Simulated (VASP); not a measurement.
# B13C2 (R-3m) in VASP: notebook

B13C2 is run at these levels: PBEsol; tasks: single point, relaxation of cell and atoms.

Program: VASP 6.6.1. These are calculated values, not measurements. Logs are shortened: lines on timing, memory, paths and dates and some standing lists are left out, and cuts for length are marked.

## 1. The cell of the first run

It takes space group R-3m (No. 166, trigonal). The conventional cell has a = 5.305 Å, b = 5.305 Å, c = 11.055 Å, α = 90.00°, β = 90.00°, γ = 120.00°. B (site symmetry -3m) has 2 C at 1.39 Å within 1.9 Å. B (site symmetry m) has 1 C at 1.50 Å and 5 B at 1.67 to 1.70 Å within 2.0 Å. B (site symmetry m) has 6 B at 1.59 to 1.70 Å within 2.1 Å. C (site symmetry 3m) has 4 B at 1.39 to 1.50 Å within 1.9 Å.

## 2. Single point, PBEsol

File INCAR:

```
SYSTEM = B13C2
ALGO = Normal
EDIFF = 1E-6
ENCUT = 600
GGA = PS
GGA_COMPAT = .False.
ISIF = 2
ISMEAR = 0
LASPH = .True.
LCHARG = .True.
LELF = .True.
LREAL = .False.
LVHAR = .True.
LWAVE = .False.
NBANDS = 36
NELM = 120
PREC = Accurate
SIGMA = 0.1
```

File KPOINTS:

```
k-points
0
Gamma
  9 9 9
  0 0 0
```

File POSCAR:

```
B13C2
1.0
    2.6527088462      1.5315421664      3.6850783067
   -2.6527088462      1.5315421664      3.6850783067
    0.0000000000     -3.0630843329      3.6850783067
B C
13 2
Direct
    0.5000000000      0.5000000000      0.5000000000
    0.8029505217      0.3170299932      0.8029505217
    0.8029505217      0.8029505217      0.3170299932
    0.3170299932      0.8029505217      0.8029505217
    0.6829700068      0.1970494783      0.1970494783
    0.1970494783      0.6829700068      0.1970494783
    0.1970494783      0.1970494783      0.6829700068
    0.0119254247      0.3254732768      0.0119254247
    0.0119254247      0.0119254247      0.3254732768
    0.3254732768      0.0119254247      0.0119254247
    0.6745267232      0.9880745753      0.9880745753
    0.9880745753      0.6745267232      0.9880745753
    0.9880745753      0.9880745753      0.6745267232
    0.6261620961      0.6261620961      0.6261620961
    0.3738379039      0.3738379039      0.3738379039
```

Potentials or basis: VASP PAW PBE potentials, release 64 (B, C).

Run with:

```sh
cat potpaw_PBE.64/B/POTCAR potpaw_PBE.64/C/POTCAR > POTCAR
mpirun -np 1 vasp_std > vasp.out
```

OUTCAR:

```text
SYSTEM = B13C2
   EDIFF = 1E-6
   ENCUT = 600
   GGA = PS
   ISIF = 2
   ISMEAR = 0
   LASPH = .True.
   LREAL = .False.
   NELM = 120
   PREC = Accurate

 ion  position               nearest neighbor table
   1  0.500  0.500  0.500-  14 1.39  15 1.39   3 2.16   7 2.16   6 2.16   2 2.16   4 2.16   5 2.16

   2  0.803  0.317  0.803-  14 1.50   7 1.67   5 1.67   8 1.69  11 1.70  13 1.70   1 2.16
   3  0.803  0.803  0.317-  14 1.50   6 1.67   5 1.67   9 1.69  12 1.70  11 1.70   1 2.16
   4  0.317  0.803  0.803-  14 1.50   7 1.67   6 1.67  10 1.69  12 1.70  13 1.70   1 2.16
   5  0.683  0.197  0.197-  15 1.50   3 1.67   2 1.67  11 1.69   8 1.70   9 1.70   1 2.16
   6  0.197  0.683  0.197-  15 1.50   3 1.67   4 1.67  12 1.69  10 1.70   9 1.70   1 2.16
   7  0.197  0.197  0.683-  15 1.50   4 1.67   2 1.67  13 1.69   8 1.70  10 1.70   1 2.16
   8  0.012  0.325  0.012-  12 1.59   9 1.66  10 1.66   2 1.69   5 1.70   7 1.70
   9  0.012  0.012  0.325-  13 1.59  10 1.66   8 1.66   3 1.69   6 1.70   5 1.70
  10  0.325  0.012  0.012-  11 1.59   9 1.66   8 1.66   4 1.69   6 1.70   7 1.70
  11  0.675  0.988  0.988-  10 1.59  13 1.66  12 1.66   5 1.69   2 1.70   3 1.70
  12  0.988  0.675  0.988-   8 1.59  13 1.66  11 1.66   6 1.69   4 1.70   3 1.70
  13  0.988  0.988  0.675-   9 1.59  11 1.66  12 1.66   7 1.69   2 1.70   4 1.70
  14  0.626  0.626  0.626-   1 1.39   3 1.50   2 1.50   4 1.50
  15  0.374  0.374  0.374-   1 1.39   7 1.50   6 1.50   5 1.50

  LATTYP: Found a trigonal (rhomboedric) cell.
 ALAT       =     4.7918981371
 COS(alpha) =     0.3870938038

  Lattice vectors:

 A1 = (   2.6527088462,   1.5315421664,   3.6850783067)
 A2 = (  -2.6527088462,   1.5315421664,   3.6850783067)
 A3 = (   0.0000000000,  -3.0630843329,   3.6850783067)

Analysis of symmetry for initial positions (statically):
=====================================================================
 Subroutine PRICEL returns:
 Original cell was already a primitive cell.

 Routine SETGRP: Setting up the symmetry group for a
 trigonal (rhombohedral) supercell.

 Subroutine GETGRP returns: Found 12 space group operations
 (whereof 12 operations were pure point group operations)
 out of a pool of 12 trial point group operations.

The static configuration has the point symmetry D_3d.

Analysis of symmetry for dynamics (positions and initial velocities):
=====================================================================
 Subroutine PRICEL returns:
 Original cell was already a primitive cell.

 Routine SETGRP: Setting up the symmetry group for a
 trigonal (rhombohedral) supercell.

 Subroutine GETGRP returns: Found 12 space group operations
 (whereof 12 operations were pure point group operations)
 out of a pool of 12 trial point group operations.
[... 149 lines left out ...]
  Fermi-wavevector in a.u.,A,eV,Ry     =   1.319174  2.492877 23.677116  1.740219
  Thomas-Fermi vector in A             =   2.449091
   LORBIT       =      0    0 simple, 1 ext, 2 COOP (PROOUT), +10 PAW based schemes
   GGA     = PS    functional components
   LHFCALC =     F    Hartree Fock is set to
   AEXX    =    0.0000 exact exchange contribution
   IVDW    =     0    specifies the selected vdW correction
   LEPSILON=     F    determine dielectric tensor
   LRPA    =     F    only Hartree local field effects (RPA)
 non-spin polarized calculation
 Gauss-broadening in eV      SIGMA  =   0.10
  energy-cutoff  :      600.00
  volume of cell :       89.83
 maximum number of plane-waves:      3021
   NGX = 19   NGY = 19   NGZ = 19

 number of electron      47.0000001 magnetization

 Free energy of the ion-electron system (eV)
  ---------------------------------------------------
  ext. energy  EPLUGINS =         0.00000000
  ---------------------------------------------------
  free energy    TOTEN  =      -108.03540181 eV

  energy without entropy =     -108.01983517  energy(sigma->0) =     -108.02761849

 E-fermi :   6.6136     XC(G=0): -12.5067

 val. band max:        6.6118295382   @ k =   0.3333   0.1111   0.1111
 cond. band min:       6.6140000255   @ k =   0.2222   0.1111   0.1111
 fundamental gap:      0.0021704874
 Fermi energy:         6.6136267204

 k-point     1 :       0.0000    0.0000    0.0000
  band No.  band energies     occupation
      1     -10.2813      2.00000
      2      -6.8024      2.00000
      3      -6.1702      2.00000
      4      -4.1941      2.00000
      5      -4.1941      2.00000
      6      -3.3952      2.00000
[... 901 lines left out ...]
     34      16.5065      0.00000
     35      17.1230      0.00000

 [... further k-points ...]

 [bands above 35 left out]

------------------------ aborting loop because EDIFF is reached ----------------------------------------

  FORCE on cell =-STRESS in cart. coord.  units (eV):
  Direction    XX          YY          ZZ          XY          YZ          ZX
  --------------------------------------------------------------------------------------
  -------------------------------------------------------------------------------------
  Total       37.7915987     37.7915987     37.7526627      0.0000000     -0.0000000      0.0000000
  in kB      674.0456819    674.0456819    673.3512254      0.0000000     -0.0000000      0.0000000
  external PRESSURE =     673.8141964 kB  Pullay stress =       0.0000000 kB

 VOLUME and BASIS-vectors are now :
 -----------------------------------------------------------------------------
  energy-cutoff  :      600.00
  volume of cell :       89.83
      direct lattice vectors                 reciprocal lattice vectors
     2.652708846  1.531542166  3.685078307     0.188486573  0.108822774  0.090454885
    -2.652708846  1.531542166  3.685078307    -0.188486573  0.108822774  0.090454885
     0.000000000 -3.063084333  3.685078307     0.000000000 -0.217645548  0.090454885

 POSITION                                       TOTAL-FORCE (eV/Angst)
 -----------------------------------------------------------------------------------
      0.00000     -0.00000      5.52762         0.000000     -0.000000      0.000000
      1.28901     -0.74421      7.08615        -0.014392      0.008309     -0.007059
      0.00000      1.48842      7.08615         0.000000     -0.016618     -0.007059
     -1.28901     -0.74421      7.08615         0.014392      0.008309     -0.007059
      1.28901      0.74421      3.96908        -0.014392     -0.008309      0.007059
     -1.28901      0.74421      3.96908         0.014392     -0.008309      0.007059
      0.00000     -1.48842      3.96908         0.000000      0.016618      0.007059
     -0.83175      0.48021      1.28729        -0.017388      0.010039      0.012856
      0.00000     -0.96042      1.28729         0.000000     -0.020078      0.012856
      0.83175      0.48021      1.28729         0.017388      0.010039      0.012856
     -0.83175     -0.48021      9.76795        -0.017388     -0.010039     -0.012856
      0.83175     -0.48021      9.76795         0.017388     -0.010039     -0.012856
      0.00000      0.96042      9.76795         0.000000      0.020078     -0.012856
      0.00000     -0.00000      6.92237         0.000000     -0.000000      0.009214
      0.00000     -0.00000      4.13287         0.000000      0.000000     -0.009214
 -----------------------------------------------------------------------------------
    total drift:                               -0.000000      0.000000      0.000000

  FREE ENERGIE OF THE ION-ELECTRON SYSTEM (eV)
  ---------------------------------------------------
  free  energy   TOTEN  =      -108.0354018099 eV

  energy  without entropy=     -108.0198351716  energy(sigma->0) =     -108.02761849
```

OSZICAR:

```text
N       E                     dE             d eps       ncg     rms          rms(c)
DAV:   1     0.148233527853E+03    0.14823E+03   -0.24782E+04  6120   0.137E+03
DAV:   2    -0.107822382375E+03   -0.25606E+03   -0.24084E+03  7944   0.279E+02
DAV:   3    -0.117506815381E+03   -0.96844E+01   -0.95354E+01  8032   0.480E+01
DAV:   4    -0.117598758897E+03   -0.91944E-01   -0.91802E-01  7568   0.504E+00
DAV:   5    -0.117599856140E+03   -0.10972E-02   -0.10967E-02  7708   0.533E-01    0.169E+01
DAV:   6    -0.109812917862E+03    0.77869E+01   -0.91423E+00  6924   0.134E+01    0.900E+00
DAV:   7    -0.108100536552E+03    0.17124E+01   -0.37232E+00  7320   0.897E+00    0.325E+00
DAV:   8    -0.108035907118E+03    0.64629E-01   -0.35018E-01  7512   0.293E+00    0.968E-01
DAV:   9    -0.108035413143E+03    0.49397E-03   -0.19418E-02  7276   0.684E-01    0.258E-01
DAV:  10    -0.108035353797E+03    0.59346E-04   -0.13663E-03  7476   0.196E-01    0.835E-02
DAV:  11    -0.108035397994E+03   -0.44197E-04   -0.20707E-04  7448   0.761E-02    0.201E-02
DAV:  12    -0.108035400896E+03   -0.29021E-05   -0.17989E-05  7548   0.230E-02    0.770E-03
DAV:  13    -0.108035401810E+03   -0.91393E-06   -0.24116E-06  5860   0.910E-03
   1 F= -.10803540E+03 E0= -.10802762E+03  d E =-.155666E-01
```

stdout:

```text
POSCAR found type information on POSCAR B C
 POSCAR found :  2 types and      15 ions
 scaLAPACK will be used
 -----------------------------------------------------------------------------
|                                                                             |
|                                                                             |
|     You enforced a specific xc type in the INCAR file but a different       |
|     I HOPE YOU KNOW WHAT YOU ARE DOING!                                     |
|                                                                             |
 -----------------------------------------------------------------------------

 LDA part: xc-table for (Slater+PW92), standard interpolation
 POSCAR, INCAR and KPOINTS ok, starting setup
 FFT: planning ... GRIDC
 FFT: planning ... GRID_SOFT
 FFT: planning ... GRID
 WAVECAR not read
 entering main loop
```

It took 7.2 min on 1 thread of Intel Xeon 8259CL, shared host; peak memory 0.4 GiB.

What came out:

```
Free energy            : -108.0354 eV
Pressure               : 67.4 GPa
Largest force          : 0.024 eV/Å
Band gap on the k mesh : zero (an odd number of electrons rules out a gap without spin polarisation)
```

Forces on the atoms (eV/Å):
```
B    0.000  0.000  0.000
B   -0.014  0.008 -0.007
B    0.000 -0.017 -0.007
B    0.014  0.008 -0.007
B   -0.014 -0.008  0.007
B    0.014 -0.008  0.007
B    0.000  0.017  0.007
B   -0.017  0.010  0.013
B    0.000 -0.020  0.013
B    0.017  0.010  0.013
B   -0.017 -0.010 -0.013
B    0.017 -0.010 -0.013
B    0.000  0.020 -0.013
C    0.000  0.000  0.009
C    0.000  0.000 -0.009
```

Caveat: the cell stands under pressure; the PAW data sets were made with another functional, which shifts forces and pressure a little.

## 3. Single point, PBEsol

File INCAR:

```
ALGO = Normal
EDIFF = 1E-6
ENCUT = 600
GGA = PS
GGA_COMPAT = F
ISIF = 2
ISMEAR = 0
LASPH = T
LCHARG = T
LELF = T
LREAL = F
LVHAR = T
LWAVE = F
NBANDS = 36
NELM = 120
PREC = Accurate
SIGMA = 0.1
```

File KPOINTS:

```
k-points
0
Gamma
  9 9 9
```

POSCAR is that of step 2.

Potentials or basis: VASP PAW PBE potentials, release 64 (B, C).

Run with:

```sh
cat potpaw_PBE.64/B/POTCAR potpaw_PBE.64/C/POTCAR > POTCAR
mpirun -np 1 vasp_std > vasp.out
```

OUTCAR:

```text
EDIFF = 1E-6
   ENCUT = 600
   GGA = PS
   ISIF = 2
   ISMEAR = 0
   LASPH = T
   LREAL = F
   NELM = 120
   PREC = Accurate

 ion  position               nearest neighbor table
   1  0.500  0.500  0.500-  14 1.39  15 1.39   3 2.16   7 2.16   6 2.16   2 2.16   4 2.16   5 2.16

   2  0.803  0.317  0.803-  14 1.50   7 1.67   5 1.67   8 1.69  11 1.70  13 1.70   1 2.16
   3  0.803  0.803  0.317-  14 1.50   6 1.67   5 1.67   9 1.69  12 1.70  11 1.70   1 2.16
   4  0.317  0.803  0.803-  14 1.50   7 1.67   6 1.67  10 1.69  12 1.70  13 1.70   1 2.16
[... 1157 lines left out ...]
  energy-cutoff  :      600.00
  volume of cell :       89.83
      direct lattice vectors                 reciprocal lattice vectors
     2.652708846  1.531542166  3.685078307     0.188486573  0.108822774  0.090454885
    -2.652708846  1.531542166  3.685078307    -0.188486573  0.108822774  0.090454885
     0.000000000 -3.063084333  3.685078307     0.000000000 -0.217645548  0.090454885

 POSITION                                       TOTAL-FORCE (eV/Angst)
 -----------------------------------------------------------------------------------
      0.00000     -0.00000      5.52762         0.000000     -0.000000      0.000000
      1.28901     -0.74421      7.08615        -0.014392      0.008309     -0.007059
      0.00000      1.48842      7.08615         0.000000     -0.016618     -0.007059
     -1.28901     -0.74421      7.08615         0.014392      0.008309     -0.007059
      1.28901      0.74421      3.96908        -0.014392     -0.008309      0.007059
     -1.28901      0.74421      3.96908         0.014392     -0.008309      0.007059
      0.00000     -1.48842      3.96908         0.000000      0.016618      0.007059
     -0.83175      0.48021      1.28729        -0.017388      0.010039      0.012856
      0.00000     -0.96042      1.28729         0.000000     -0.020078      0.012856
      0.83175      0.48021      1.28729         0.017388      0.010039      0.012856
     -0.83175     -0.48021      9.76795        -0.017388     -0.010039     -0.012856
      0.83175     -0.48021      9.76795         0.017388     -0.010039     -0.012856
      0.00000      0.96042      9.76795         0.000000      0.020078     -0.012856
      0.00000     -0.00000      6.92237         0.000000     -0.000000      0.009214
      0.00000     -0.00000      4.13287         0.000000      0.000000     -0.009214
 -----------------------------------------------------------------------------------
    total drift:                               -0.000000      0.000000      0.000000

  FREE ENERGIE OF THE ION-ELECTRON SYSTEM (eV)
  ---------------------------------------------------
  free  energy   TOTEN  =      -108.0354018099 eV

  energy  without entropy=     -108.0198351716  energy(sigma->0) =     -108.02761849
```

stdout:

```text
POSCAR found type information on POSCAR B C
 POSCAR found :  2 types and      15 ions
 scaLAPACK will be used
 -----------------------------------------------------------------------------
|                                                                             |
|                                                                             |
|     You enforced a specific xc type in the INCAR file but a different       |
|     I HOPE YOU KNOW WHAT YOU ARE DOING!                                     |
|                                                                             |
 -----------------------------------------------------------------------------

 LDA part: xc-table for (Slater+PW92), standard interpolation
 POSCAR, INCAR and KPOINTS ok, starting setup
 FFT: planning ... GRIDC
 FFT: planning ... GRID_SOFT
 FFT: planning ... GRID
 WAVECAR not read
 entering main loop
```

Run time: 8 min. Hardware: 1 thread of Intel Xeon 8259CL, shared host; peak memory 0.4 GiB.

What came out:

- Free energy: -108.0354 eV
- Pressure: 67.4 GPa
- Largest force: 0.024 eV/Å
- Band gap on the k mesh: zero (an odd number of electrons rules out a gap without spin polarisation)

Forces on the atoms (eV/Å):
```
B    0.000  0.000  0.000
B   -0.014  0.008 -0.007
B    0.000 -0.017 -0.007
B    0.014  0.008 -0.007
B   -0.014 -0.008  0.007
B    0.014 -0.008  0.007
B    0.000  0.017  0.007
B   -0.017  0.010  0.013
B    0.000 -0.020  0.013
B    0.017  0.010  0.013
B   -0.017 -0.010 -0.013
B    0.017 -0.010 -0.013
B    0.000  0.020 -0.013
C    0.000  0.000  0.009
C    0.000  0.000 -0.009
```

Caveat: the cell stands under pressure; the PAW data sets were made with another functional, which shifts forces and pressure a little.

[end of part 1 of 2]
